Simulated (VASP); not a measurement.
# GdMg3 (Fm-3m) in VASP: single point with PBEsol+U

Aim: the single point of GdMg3 with PBEsol+U.

Everything below comes from runs of VASP 6.6.1. Logs are shortened: lines on timing, memory, paths and dates and some standing lists are left out, and cuts for length are marked.

## Step 1: Starting point

The structure is cubic, space group Fm-3m (No. 225). The conventional cell has a = 7.310 Å, b = 7.310 Å, c = 7.310 Å, α = 90.00°, β = 90.00°, γ = 90.00°. Around Gd (site symmetry m-3m) lie 8 Mg at 3.17 Å. Mg (site symmetry m-3m) has 8 Mg at 3.17 Å as nearest neighbours. Mg (site symmetry -43m) is surrounded by 4 Gd at 3.17 Å and 4 Mg at 3.17 Å.

## Step 2: Single point, PBEsol+U, collinear spin, typed start

Input file INCAR:

```
PREC     = Accurate       # precision mode
ENCUT    = 520            # plane-wave cutoff, eV
EDIFF    = 1E-7           # SCF threshold, eV
ISMEAR   = -1             # smearing method
SIGMA    = 0.08           # smearing width, eV
LREAL    = False          # projectors in reciprocal space
LASPH    = True           # aspherical terms in the spheres
NELM     = 150            # most SCF steps
ALGO     = Normal         # electronic algorithm
ISIF     = 2              # what is computed and relaxed
LWAVE    = False          # write WAVECAR
LCHARG   = True           # write CHGCAR
ISPIN    = 2              # spin polarisation
MAGMOM   = 7 0 0 0        # initial moments
LORBIT   = 11             # projections on sites
LMAXMIX  = 6              # l up to which the mixer works
LDAU     = True           # DFT+U
LDAUTYPE = 2            
LDAUL    = 3 -1           # shell
LDAUU    = 5 0            # U, eV
LDAUJ    = 0 0          
LDAUPRINT= 1            
GGA      = PS             # functional
LELF     = True           # ELF
LVHAR    = True         
NBANDS   = 24             # bands
```

Input file KPOINTS:

```
Automatic mesh
0
Gamma
  8 8 8
```

Input file POSCAR:

```
GdMg3
1.0
    0.0000000000      3.6550000000      3.6550000000
    3.6550000000      0.0000000000      3.6550000000
    3.6550000000      3.6550000000      0.0000000000
Gd Mg
1 3
Direct
    0.0000000000      0.0000000000      0.0000000000
    0.5000000000      0.5000000000      0.5000000000
    0.2500000000      0.2500000000      0.2500000000
    0.7500000000      0.7500000000      0.7500000000
```

Potentials or basis: VASP PAW PBE potentials, release 64 (Gd, Mg).

On the command line:

```bash
> cat potpaw_PBE.64/Gd/POTCAR potpaw_PBE.64/Mg/POTCAR > POTCAR
> mpirun -np 1 vasp_std > vasp.out
```

OUTCAR:

```text
PREC = Accurate
   ENCUT = 520
   EDIFF = 1E-7
   ISMEAR = -1
   LREAL = False
   LASPH = True
   NELM = 150
   ISIF = 2
   ISPIN = 2
   LORBIT = 11
   GGA = PS

 ion  position               nearest neighbor table
   1  0.000  0.000  0.000-   3 3.17   4 3.17   4 3.17   4 3.17   4 3.17   3 3.17   3 3.17   3 3.17

   2  0.500  0.500  0.500-   3 3.17   4 3.17   3 3.17   3 3.17   3 3.17   4 3.17   4 3.17   4 3.17

   3  0.250  0.250  0.250-   1 3.17   2 3.17   1 3.17   1 3.17   1 3.17   2 3.17   2 3.17   2 3.17
                             4 3.65   4 3.65   4 3.65   4 3.65   4 3.65   4 3.65
   4  0.750  0.750  0.750-   1 3.17   2 3.17   2 3.17   2 3.17   2 3.17   1 3.17   1 3.17   1 3.17
                             3 3.65   3 3.65   3 3.65   3 3.65   3 3.65   3 3.65

  LATTYP: Found a face centered cubic cell.
 ALAT       =     7.3100000000

  Lattice vectors:

 A1 = (   0.0000000000,   3.6550000000,   3.6550000000)
 A2 = (   3.6550000000,   0.0000000000,   3.6550000000)
 A3 = (   3.6550000000,   3.6550000000,   0.0000000000)

Analysis of symmetry for initial positions (statically):
=====================================================================
 Subroutine PRICEL returns:
 Original cell was already a primitive cell.

 Routine SETGRP: Setting up the symmetry group for a
 face centered cubic supercell.

 Subroutine GETGRP returns: Found 48 space group operations
 (whereof 48 operations were pure point group operations)
 out of a pool of 48 trial point group operations.

The static configuration has the point symmetry O_h .

Analysis of symmetry for dynamics (positions and initial velocities):
=====================================================================
 Subroutine PRICEL returns:
 Original cell was already a primitive cell.

 Routine SETGRP: Setting up the symmetry group for a
 face centered cubic supercell.

 Subroutine GETGRP returns: Found 48 space group operations
 (whereof 48 operations were pure point group operations)
 out of a pool of 48 trial point group operations.

The dynamic configuration has the point symmetry O_h .

Analysis of structural, dynamic, and magnetic symmetry:
=====================================================================
 Subroutine PRICEL returns:
 Original cell was already a primitive cell.

 Routine SETGRP: Setting up the symmetry group for a
 face centered cubic supercell.

 Subroutine GETGRP returns: Found 48 space group operations
 (whereof 48 operations were pure point group operations)
 out of a pool of 48 trial point group operations.

The overall configuration has the point symmetry O_h .

 Subroutine INISYM returns: Found 48 space group operations
 (whereof 48 operations are pure point group operations),
 and found     1 'primitive' translations

----------------------------------------------------------------------------------------

[... 136 lines left out ...]
   NGX = 19   NGY = 19   NGZ = 19

atom =   1  type =  1  l = 3

 onsite density matrix

spin component  1

  0.9895 -0.0000 -0.0002 -0.0000  0.0000  0.0000  0.0000
 -0.0000  0.9886 -0.0000 -0.0000  0.0000  0.0000 -0.0000
 -0.0002 -0.0000  0.9896 -0.0000  0.0000 -0.0000  0.0000
 -0.0000 -0.0000 -0.0000  0.9893  0.0000  0.0000  0.0000
  0.0000  0.0000  0.0000  0.0000  0.9896  0.0000  0.0002
  0.0000  0.0000 -0.0000  0.0000  0.0000  0.9897  0.0000
  0.0000 -0.0000  0.0000  0.0000  0.0002  0.0000  0.9895

spin component  2

  0.0015  0.0000 -0.0006 -0.0000 -0.0000 -0.0000 -0.0000
  0.0000  0.0007  0.0000  0.0000 -0.0000 -0.0000 -0.0000
 -0.0006  0.0000  0.0018 -0.0000 -0.0000  0.0000 -0.0000
 -0.0000  0.0000 -0.0000  0.0010 -0.0000  0.0000 -0.0000
 -0.0000 -0.0000 -0.0000 -0.0000  0.0018 -0.0000  0.0006
 -0.0000 -0.0000  0.0000  0.0000 -0.0000  0.0023 -0.0000
 -0.0000 -0.0000 -0.0000 -0.0000  0.0006 -0.0000  0.0015

 occupancies and eigenvectors

  o =  0.0007  v =  0.0000  0.0000  0.0000  0.0000  0.0000  0.0000  0.0000  0.0000 -1.0000  0.0000  0.0000  0.0000  0.0000 -0.0000      0.0000  0.0000  0.0000  0.0000  0.0000  0.0000  0.0000  0.0000  0.0000  0.0000  0.0000  0.0000  0.0000  0.0000
  o =  0.0010  v =  0.0000  0.0000  0.0000  0.0000  0.0000  0.0000  0.0000 -0.0000  0.0000 -0.0000  0.0000  0.6124 -0.0000 -0.7906      0.0000  0.0000  0.0000  0.0000  0.0000  0.0000  0.0000  0.0000  0.0000  0.0000  0.0000  0.0000  0.0000  0.0000
  o =  0.0010  v =  0.0000  0.0000  0.0000  0.0000  0.0000  0.0000  0.0000  0.7906  0.0000  0.6124  0.0001  0.0000 -0.0000 -0.0000      0.0000  0.0000  0.0000  0.0000  0.0000  0.0000  0.0000  0.0000  0.0000  0.0000  0.0000  0.0000  0.0000  0.0000
  o =  0.0010  v =  0.0000  0.0000  0.0000  0.0000  0.0000  0.0000  0.0000 -0.0001  0.0000 -0.0001  1.0000 -0.0000 -0.0000  0.0000      0.0000  0.0000  0.0000  0.0000  0.0000  0.0000  0.0000  0.0000  0.0000  0.0000  0.0000  0.0000  0.0000  0.0000
  o =  0.0023  v =  0.0000  0.0000  0.0000  0.0000  0.0000  0.0000  0.0000 -0.0000  0.0000  0.0000 -0.0000 -0.7906  0.0000 -0.6124      0.0000  0.0000  0.0000  0.0000  0.0000  0.0000  0.0000  0.0000  0.0000  0.0000  0.0000  0.0000  0.0000  0.0000
  o =  0.0023  v =  0.0000  0.0000  0.0000  0.0000  0.0000  0.0000  0.0000  0.6124 -0.0000 -0.7906  0.0000 -0.0000 -0.0000 -0.0000      0.0000  0.0000  0.0000  0.0000  0.0000  0.0000  0.0000  0.0000  0.0000  0.0000  0.0000  0.0000  0.0000  0.0000
  o =  0.0023  v =  0.0000  0.0000  0.0000  0.0000  0.0000  0.0000  0.0000  0.0000 -0.0000 -0.0000  0.0000  0.0000  1.0000  0.0000      0.0000  0.0000  0.0000  0.0000  0.0000  0.0000  0.0000  0.0000  0.0000  0.0000  0.0000  0.0000  0.0000  0.0000
  o =  0.9886  v =  0.0000  1.0000 -0.0000  0.0000 -0.0000  0.0000  0.0000  0.0000  0.0000  0.0000  0.0000  0.0000  0.0000  0.0000      0.0000  0.0000  0.0000  0.0000  0.0000  0.0000  0.0000  0.0000  0.0000  0.0000  0.0000  0.0000  0.0000  0.0000
  o =  0.9893  v =  0.0000 -0.0000 -0.0000  1.0000 -0.0040  0.0000  0.0052  0.0000  0.0000  0.0000  0.0000  0.0000  0.0000  0.0000      0.0000  0.0000  0.0000  0.0000  0.0000  0.0000  0.0000  0.0000  0.0000  0.0000  0.0000  0.0000  0.0000  0.0000
  o =  0.9893  v = -0.7906 -0.0000 -0.6124 -0.0000  0.0000  0.0000  0.0000  0.0000  0.0000  0.0000  0.0000  0.0000  0.0000  0.0000      0.0000  0.0000  0.0000  0.0000  0.0000  0.0000  0.0000  0.0000  0.0000  0.0000  0.0000  0.0000  0.0000  0.0000
  o =  0.9893  v =  0.0000 -0.0000  0.0000 -0.0065 -0.6124  0.0000  0.7906  0.0000  0.0000  0.0000  0.0000  0.0000  0.0000  0.0000      0.0000  0.0000  0.0000  0.0000  0.0000  0.0000  0.0000  0.0000  0.0000  0.0000  0.0000  0.0000  0.0000  0.0000
  o =  0.9897  v =  0.0000 -0.0000  0.0000 -0.0000 -0.0485  0.9981 -0.0375  0.0000  0.0000  0.0000  0.0000  0.0000  0.0000  0.0000      0.0000  0.0000  0.0000  0.0000  0.0000  0.0000  0.0000  0.0000  0.0000  0.0000  0.0000  0.0000  0.0000  0.0000
  o =  0.9897  v =  0.6124 -0.0000 -0.7906 -0.0000  0.0000  0.0000  0.0000  0.0000  0.0000  0.0000  0.0000  0.0000  0.0000  0.0000      0.0000  0.0000  0.0000  0.0000  0.0000  0.0000  0.0000  0.0000  0.0000  0.0000  0.0000  0.0000  0.0000  0.0000
  o =  0.9897  v =  0.0000 -0.0000 -0.0000 -0.0000 -0.7891 -0.0613 -0.6112  0.0000  0.0000  0.0000  0.0000  0.0000  0.0000  0.0000      0.0000  0.0000  0.0000  0.0000  0.0000  0.0000  0.0000  0.0000  0.0000  0.0000  0.0000  0.0000  0.0000  0.0000

 number of electron      23.9999992 magnetization       7.3576359

 Free energy of the ion-electron system (eV)
  ---------------------------------------------------
  ext. energy  EPLUGINS =         0.00000000
  ---------------------------------------------------
  free energy    TOTEN  =       -17.27842244 eV

  energy without entropy =      -17.23657809  energy(sigma->0) =      -17.25750027

 E-fermi :   2.7486     XC(G=0):  -9.2072

 val. band max:        2.7402172889   @ k =   0.5000   0.3750   0.1250
 cond. band min:       2.7840552249   @ k =  -0.3750   0.5000   0.1250
 fundamental gap:      0.0438379360
 Fermi energy:         2.7485730904

 spin component 1

 k-point     1 :       0.0000    0.0000    0.0000
  band No.  band energies     occupation
      1     -42.9011      1.00000
      2     -20.2495      1.00000
      3     -20.2495      1.00000
      4     -20.2495      1.00000
      5      -5.0234      1.00000
      6      -5.0133      1.00000
[... 1289 lines left out ...]
     23       8.7299      0.00000
     24       9.2184      0.00000

 [... further k-points ...]

------------------------ aborting loop because EDIFF is reached ----------------------------------------

  FORCE on cell =-STRESS in cart. coord.  units (eV):
  Direction    XX          YY          ZZ          XY          YZ          ZX
  --------------------------------------------------------------------------------------
  -------------------------------------------------------------------------------------
  Total       -0.2901505     -0.2901505     -0.2901505      0.0000000      0.0000000     -0.0000000
  in kB       -4.7603811     -4.7603811     -4.7603811      0.0000000      0.0000000     -0.0000000
  external PRESSURE =      -4.7603811 kB  Pullay stress =       0.0000000 kB

 VOLUME and BASIS-vectors are now :
 -----------------------------------------------------------------------------
  energy-cutoff  :      520.00
  volume of cell :       97.65
      direct lattice vectors                 reciprocal lattice vectors
     0.000000000  3.655000000  3.655000000    -0.136798906  0.136798906  0.136798906
     3.655000000  0.000000000  3.655000000     0.136798906 -0.136798906  0.136798906
     3.655000000  3.655000000  0.000000000     0.136798906  0.136798906 -0.136798906

 POSITION                                       TOTAL-FORCE (eV/Angst)
 -----------------------------------------------------------------------------------
      0.00000      0.00000      0.00000         0.000000     -0.000000      0.000000
      3.65500      3.65500      3.65500         0.000000     -0.000000     -0.000000
      1.82750      1.82750      1.82750         0.000000     -0.000000      0.000000
      5.48250      5.48250      5.48250        -0.000000      0.000000     -0.000000
 -----------------------------------------------------------------------------------
    total drift:                               -0.000000      0.000000     -0.000000

  FREE ENERGIE OF THE ION-ELECTRON SYSTEM (eV)
  ---------------------------------------------------
  free  energy   TOTEN  =       -17.2784224412 eV

  energy  without entropy=      -17.2365780904  energy(sigma->0) =      -17.25750027

 total charge

# of ion       s       p       d       f       tot
--------------------------------------------------
    1        2.045   5.557   0.648   6.931  15.180
    2        0.189   0.137   0.011   0.000   0.336
    3        0.227   0.139   0.011   0.000   0.377
    4        0.227   0.139   0.011   0.000   0.377
--------------------------------------------------
tot          2.689   5.971   0.679   6.931  16.270

 magnetization (x)

# of ion       s       p       d       f       tot
--------------------------------------------------
    1        0.006  -0.075   0.148   6.910   6.989
    2       -0.006  -0.004   0.001   0.000  -0.010
    3       -0.004   0.004   0.001   0.000   0.001
    4       -0.004   0.004   0.001   0.000   0.001
--------------------------------------------------
tot         -0.008  -0.071   0.150   6.910   6.981
```

Wall time 4 min (1 thread of AMD EPYC 7R43 (Zen 3), shared host); peak memory 0.31 GiB.

Results:

```
Free energy                                           : -17.2784 eV
Pressure                                              : -0.5 GPa
Band gap on the k mesh                                : none (metal or under the smearing width)
Net moment                                            : 7.36 μB per cell
Site moments                                          : Gd +6.99; Mg -0.01, +0.00 μB
Valence electrons inside the program's atomic spheres : Gd 15.18; Mg 0.34, 0.38
```

Levels at points of the mesh, in eV from the Fermi level:
Spin up:
```
           k point  band 14  band 15  band 16  band 17  band 18  band 19
(0.00, 0.00, 0.00)    -0.87    -0.87     0.60     0.60     2.09     2.09
(0.50, 0.00, 0.00)    -1.01    -1.01     0.72     1.24     1.24     1.63
(0.50, 0.50, 0.00)    -2.27    -0.59    -0.59    -0.15     1.36     1.36
```
Spin down:
| k point | band 6 | band 7 | band 8 | band 9 | band 10 | band 11 |
| --- | --- | --- | --- | --- | --- | --- |
| (0.00, 0.00, 0.00) | -0.48 | -0.48 | -0.48 | 1.18 | 1.18 | 1.75 |
| (0.50, 0.00, 0.00) | -3.88 | -0.70 | -0.70 | 1.29 | 1.36 | 1.70 |
| (0.50, 0.50, 0.00) | -3.08 | -2.01 | -0.47 | -0.47 | 0.29 | 2.18 |

Eigenvalues of the final occupation matrices:
```tsv
site	spin	trace	eigenvalues
site 1 f	1	6.93	0.99 0.99 0.99 0.99 0.99 0.99 0.99
site 1 f	2	0.01	0.00 0.00 0.00 0.00 0.00 0.00 0.00
```

Caveat: the PAW data sets were made with another functional, which shifts forces and pressure a little; spin-orbit coupling is left out, which moves the levels of the heavy elements.
